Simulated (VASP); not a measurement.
# KNaCl2 (R-3m) in VASP: further runs, part 2 of 3

VASP 6.6.1.

### 3 Single point, PBEsol (c/a of the conventional cell at fixed volume 4.6369)

INCAR reads:

```
PREC = Accurate
ENCUT = 520
EDIFF = 1E-6
ISMEAR = -1
SIGMA = 0.35
LREAL = F
LASPH = T
NELM = 60
ALGO = Normal
ISIF = 2
LWAVE = F
LCHARG = F
GGA = PS
NBANDS = 23
```

KPOINTS reads:

```
regular mesh
0
Gamma
  6 6 6
```

POSCAR reads:

```
KNaCl2
1.0
    2.1332431617      1.2316285137      6.5944234777
   -2.1332431617      1.2316285137      6.5944234777
    0.0000000000     -2.4632570273      6.5944234777
K Na Cl
1 1 2
Direct
    0.5000000000      0.5000000000      0.5000000000
    0.0000000000      0.0000000000      0.0000000000
    0.7533412978      0.7533412978      0.7533412978
    0.2466587022      0.2466587022      0.2466587022
```

Potentials or basis: VASP PAW PBE potentials, release 64 (K_sv, Na_pv, Cl).

Started as:

```sh
> cat potpaw_PBE.64/K_sv/POTCAR potpaw_PBE.64/Na_pv/POTCAR potpaw_PBE.64/Cl/POTCAR > POTCAR
> mpirun -np 1 vasp_std > vasp.out
```

OUTCAR:

```text
PREC = Accurate
   ENCUT = 520
   EDIFF = 1E-6
   ISMEAR = -1
   LREAL = F
   LASPH = T
   NELM = 60
   ISIF = 2
   GGA = PS

 ion  position               nearest neighbor table
   1  0.500  0.500  0.500-   4 2.93   4 2.93   3 2.93   3 2.93   4 2.93   3 2.93
   2  0.000  0.000  0.000-
   3  0.753  0.753  0.753-   1 2.93   1 2.93   1 2.93
   4  0.247  0.247  0.247-   1 2.93   1 2.93   1 2.93

  LATTYP: Found a trigonal (rhomboedric) cell.
 ALAT       =     7.0394641974
 COS(alpha) =     0.8163328398

  Lattice vectors:

 A1 = (   2.1332431617,   1.2316285137,   6.5944234777)
 A2 = (  -2.1332431617,   1.2316285137,   6.5944234777)
 A3 = (   0.0000000000,  -2.4632570273,   6.5944234777)

Analysis of symmetry for initial positions (statically):
=====================================================================
 Subroutine PRICEL returns:
 Original cell was already a primitive cell.

 Routine SETGRP: Setting up the symmetry group for a
 trigonal (rhombohedral) supercell.

 Subroutine GETGRP returns: Found 12 space group operations
 (whereof 12 operations were pure point group operations)
 out of a pool of 12 trial point group operations.

The static configuration has the point symmetry D_3d.

Analysis of symmetry for dynamics (positions and initial velocities):
=====================================================================
 Subroutine PRICEL returns:
 Original cell was already a primitive cell.

 Routine SETGRP: Setting up the symmetry group for a
 trigonal (rhombohedral) supercell.

 Subroutine GETGRP returns: Found 12 space group operations
 (whereof 12 operations were pure point group operations)
 out of a pool of 12 trial point group operations.

The dynamic configuration has the point symmetry D_3d.

 Subroutine INISYM returns: Found 12 space group operations
 (whereof 12 operations are pure point group operations),
 and found     1 'primitive' translations

----------------------------------------------------------------------------------------

                                     Primitive cell

  volume of cell :     103.9557

  direct lattice vectors                    reciprocal lattice vectors
     2.133243162  1.231628514  6.594423478     0.234384907  0.135322189  0.050547760
    -2.133243162  1.231628514  6.594423478    -0.234384907  0.135322189  0.050547760
     0.000000000 -2.463257027  6.594423478     0.000000000 -0.270644378  0.050547760

  length of vectors
     7.039464197  7.039464197  7.039464197     0.275324273  0.275324273  0.275324273

  position of ions in fractional coordinates (direct lattice)
     0.500000000  0.500000000  0.500000000
     0.000000000  0.000000000  0.000000000
     0.753341298  0.753341298  0.753341298
     0.246658702  0.246658702  0.246658702

  ion indices of the primitive-cell ions
   primitive index   ion index
                 1           1
                 2           2
                 3           3
                 4           4

----------------------------------------------------------------------------------------

 KPOINTS: regular mesh

Automatic generation of k-mesh.
 Grid dimensions read from file:
 generate k-points for:    6    6    6

 Generating k-lattice:

  Cartesian coordinates                     Fractional coordinates (reciprocal lattice)
     0.039064151  0.022553698  0.008424627     0.166666667  0.000000000  0.000000000
    -0.039064151  0.022553698  0.008424627     0.000000000  0.166666667  0.000000000
     0.000000000 -0.045107396  0.008424627    -0.000000000 -0.000000000  0.166666667

  Length of vectors
     0.045887379  0.045887379  0.045887379

  Shift w.r.t. Gamma in fractional coordinates (k-lattice)
     0.000000000  0.000000000  0.000000000

 Subroutine IBZKPT returns following result:
 ===========================================

 Found     32 irreducible k-points:

 Following reciprocal coordinates:
            Coordinates               Weight
  0.000000  0.000000  0.000000      1.000000
  0.166667  0.000000 -0.000000      6.000000
  0.333333  0.000000  0.000000      6.000000
  0.500000 -0.000000  0.000000      3.000000
  0.166667  0.166667 -0.000000      6.000000
  0.333333  0.166667  0.000000     12.000000
[... 16 lines left out ...]
  0.500000  0.500000  0.166667      6.000000
 -0.333333  0.500000  0.166667     12.000000
 [... further k-points ...]
   k-points           NKPTS =     32   k-points in BZ     NKDIM =     32   number of bands    NBANDS=     23
   number of dos      NEDOS =    301   number of ions     NIONS =      4
   total plane-waves  NPLWV = 157464
   dimension x,y,z NGX =    54 NGY =   54 NGZ =   54
   dimension x,y,z NGXF=   108 NGYF=  108 NGZF=  108
   ions per type =               1   1   2
   NGX,Y,Z   is equivalent  to a cutoff of  12.75, 12.75, 12.75 a.u.
   NGXF,Y,Z  is equivalent  to a cutoff of  25.51, 25.51, 25.51 a.u.
 SYSTEM =  unknown system
   PREC   = accura    normal or accurate (medium, high low for compatibility)
   ISTART =      0    job   : 0-new  1-cont  2-samecut
   ICHARG =      2    charge: 1-file 2-atom 10-const
   ISPIN  =      1    spin polarized calculation?
   LNONCOLLINEAR =      F non collinear calculations
   LSORBIT =      F    spin-orbit coupling
   LASPH  =      T    aspherical Exc in radial PAW
   ENCUT  =  520.0 eV  38.22 Ry    6.18 a.u.  13.09 13.09 13.09*2*pi/ulx,y,z
   NELM   =     60;   NELMIN=  2; NELMDL= -5     # of ELM steps
   EDIFF  = 0.1E-05   stopping-criterion for ELM
   LREAL  =      F    real-space projection
   EDIFFG = 0.1E-04   stopping-criterion for IOM
   NSW    =      0    number of steps for IOM
   IBRION =     -1    ionic relax: 0-MD 1-quasi-New 2-CG
   NFREE  =      0    steps in history (QN), initial steepest desc. (CG)
   ISIF   =      2    stress and relaxation
   ISYM   =      2    0-nonsym 1-usesym 2-fastsym
   POTIM  = 0.5000    time-step for ionic-motion
   TEBEG  =    0.0;   TEEND  =   0.0 temperature during run
   PSTRESS=    0.0 pullay stress
   NELECT =      30.0000    total number of electrons
   NUPDOWN=      -1.0000    fix difference up-down
   EMIN   =  10.00;   EMAX   =-10.00  energy-range for DOS
   EFERMI =   0.00;   METHOD = LEGACY
   ISMEAR =    -1;   SIGMA  =   0.35  broadening in eV -4-tet -1-fermi 0-gaus
   EFERMI_NEDOS =   21; number of points for ismear=-14 and -15
   IALGO  =     38    algorithm
   IMIX   =      4    mixing-type and parameters
     AMIX     =   0.40;   BMIX     =  1.00
     AMIX_MAG =   1.60;   BMIX_MAG =  1.00
  volume/ion in A,a.u.               =      25.99       175.38
  Fermi-wavevector in a.u.,A,eV,Ry     =   1.081847  2.044394 15.924163  1.170393
  Thomas-Fermi vector in A             =   2.217874
   LORBIT       =      0    0 simple, 1 ext, 2 COOP (PROOUT), +10 PAW based schemes
   GGA     = PS    functional components
   LHFCALC =     F    Hartree Fock is set to
   AEXX    =    0.0000 exact exchange contribution
   IVDW    =     0    specifies the selected vdW correction
   LEPSILON=     F    determine dielectric tensor
   LRPA    =     F    only Hartree local field effects (RPA)
 non-spin polarized calculation
  energy-cutoff  :      520.00
  volume of cell :      103.96
 maximum number of plane-waves:      2824
 NGX is ok and might be reduce to    54
   NGX = 27   NGY = 27   NGZ = 27

 number of electron      30.0000003 magnetization

 Free energy of the ion-electron system (eV)
  ---------------------------------------------------
  ext. energy  EPLUGINS =         0.00000000
  ---------------------------------------------------
  free energy    TOTEN  =       -13.74219683 eV

  energy without entropy =      -13.73958124  energy(sigma->0) =      -13.74088904

 E-fermi :   1.8482     XC(G=0):  -8.1119

 val. band max:       -1.2362601743   @ k =   0.0000   0.0000   0.0000
 cond. band min:       3.5903233525   @ k =   0.0000   0.0000   0.0000
 fundamental gap:      4.8265835267
 Fermi energy:         1.8481583952

 k-point     1 :       0.0000    0.0000    0.0000
  band No.  band energies     occupation
      1     -27.7979      2.00000
      2     -22.4712      2.00000
      3     -22.4581      2.00000
      4     -22.4581      2.00000
      5     -13.6750      2.00000
      6     -13.6520      2.00000
[... 613 lines left out ...]
     22       9.7334      0.00000
     23      10.4040      0.00000

 [... further k-points ...]

------------------------ aborting loop because EDIFF is reached ----------------------------------------

  FORCE on cell =-STRESS in cart. coord.  units (eV):
  Direction    XX          YY          ZZ          XY          YZ          ZX
  --------------------------------------------------------------------------------------
  -------------------------------------------------------------------------------------
  Total        0.5847697      0.5847697      0.7878222      0.0000000      0.0000000      0.0000000
  in kB        9.0125419      9.0125419     12.1420107      0.0000000      0.0000000      0.0000000
  external PRESSURE =      10.0556982 kB  Pullay stress =       0.0000000 kB

 VOLUME and BASIS-vectors are now :
 -----------------------------------------------------------------------------
  energy-cutoff  :      520.00
  volume of cell :      103.96
      direct lattice vectors                 reciprocal lattice vectors
     2.133243162  1.231628514  6.594423478     0.234384907  0.135322189  0.050547760
    -2.133243162  1.231628514  6.594423478    -0.234384907  0.135322189  0.050547760
     0.000000000 -2.463257027  6.594423478     0.000000000 -0.270644378  0.050547760

 POSITION                                       TOTAL-FORCE (eV/Angst)
 -----------------------------------------------------------------------------------
      0.00000      0.00000      9.89164         0.000000     -0.000000      0.000000
      0.00000      0.00000      0.00000        -0.000000      0.000000      0.000000
      0.00000      0.00000     14.90355        -0.000000     -0.000000     -0.806624
      0.00000      0.00000      4.87972        -0.000000      0.000000      0.806624
 -----------------------------------------------------------------------------------
    total drift:                               -0.000000     -0.000000      0.000000

  FREE ENERGIE OF THE ION-ELECTRON SYSTEM (eV)
  ---------------------------------------------------
  free  energy   TOTEN  =       -13.7421968314 eV

  energy  without entropy=      -13.7395812438  energy(sigma->0) =      -13.74088904
```

OSZICAR:

```text
N       E                     dE             d eps       ncg     rms          rms(c)
DAV:   1     0.259548583720E+03    0.25955E+03   -0.13886E+04  1496   0.123E+03
DAV:   2     0.119083035542E+02   -0.24764E+03   -0.23201E+03  1570   0.337E+02
DAV:   3    -0.132483499168E+02   -0.25157E+02   -0.24932E+02  2215   0.102E+02
DAV:   4    -0.142097109959E+02   -0.96136E+00   -0.95834E+00  2262   0.176E+01
DAV:   5    -0.142395195589E+02   -0.29809E-01   -0.29801E-01  2109   0.243E+00    0.560E+00
DAV:   6    -0.137724005772E+02    0.46712E+00   -0.87288E-01  1851   0.452E+00    0.415E+00
DAV:   7    -0.137345539782E+02    0.37847E-01   -0.28781E-01  1976   0.255E+00    0.200E+00
DAV:   8    -0.137414169596E+02   -0.68630E-02   -0.30721E-02  1871   0.122E+00    0.279E-01
DAV:   9    -0.137415574096E+02   -0.14045E-03   -0.34271E-03  2037   0.346E-01    0.105E-01
DAV:  10    -0.137421493347E+02   -0.59193E-03   -0.87031E-04  1843   0.180E-01    0.207E-02
DAV:  11    -0.137421946613E+02   -0.45327E-04   -0.10003E-04  1871   0.614E-02    0.247E-02
DAV:  12    -0.137421975536E+02   -0.28923E-05   -0.14453E-05  1933   0.225E-02    0.156E-02
DAV:  13    -0.137421968314E+02    0.72224E-06   -0.54943E-06  1973   0.127E-02
   1 F= -.13742197E+02 E0= -.13740889E+02  d E =-.261559E-02
```

stdout:

```text
POSCAR found type information on POSCAR K NaCl
 POSCAR found :  3 types and       4 ions
 scaLAPACK will be used
 -----------------------------------------------------------------------------
|                                                                             |
|                                                                             |
|     You enforced a specific xc type in the INCAR file but a different       |
|     I HOPE YOU KNOW WHAT YOU ARE DOING!                                     |
|                                                                             |
 -----------------------------------------------------------------------------

 LDA part: xc-table for (Slater+PW92), standard interpolation
 POSCAR, INCAR and KPOINTS ok, starting setup
 FFT: planning ... GRIDC
 FFT: planning ... GRID_SOFT
 FFT: planning ... GRID
 WAVECAR not read
 entering main loop
```

Run time: 4.2 min. Hardware: 1 thread of AMD EPYC 7R43 (Zen 3), shared host; peak memory 0.39 GiB.

What came out:

| Quantity | Value |
| --- | --- |
| Free energy | -13.7422 eV |
| Pressure | 1.0 GPa |
| Largest force | 0.807 eV/Å |
| Band gap on the k mesh | 4.83 eV, direct |

Forces on the atoms (eV/Å):
```
K    0.000  0.000  0.000
Na   0.000  0.000  0.000
Cl   0.000  0.000 -0.807
Cl   0.000  0.000  0.807
```

Levels at points of the mesh, in eV from the valence-band top:
| k point | band 12 | band 13 | band 14 | band 15 | band 16 | band 17 | band 18 | band 19 |
| --- | --- | --- | --- | --- | --- | --- | --- | --- |
| (0.00, 0.00, 0.00) | -0.55 | -0.10 | -0.10 | 0.00 | 4.83 | 7.21 | 8.83 | 8.83 |
| (0.50, 0.00, 0.00) | -0.76 | -0.60 | -0.47 | -0.34 | 7.13 | 7.66 | 8.38 | 8.71 |
| (0.50, 0.50, 0.00) | -0.48 | -0.46 | -0.37 | -0.34 | 6.83 | 7.20 | 7.44 | 9.79 |
| (0.50, 0.50, 0.50) | -0.47 | -0.47 | -0.20 | -0.20 | 6.03 | 6.50 | 8.75 | 8.99 |

Caveat: the PAW data sets were made with another functional, which shifts forces and pressure a little.

(Part 2 of 3 ends here.)
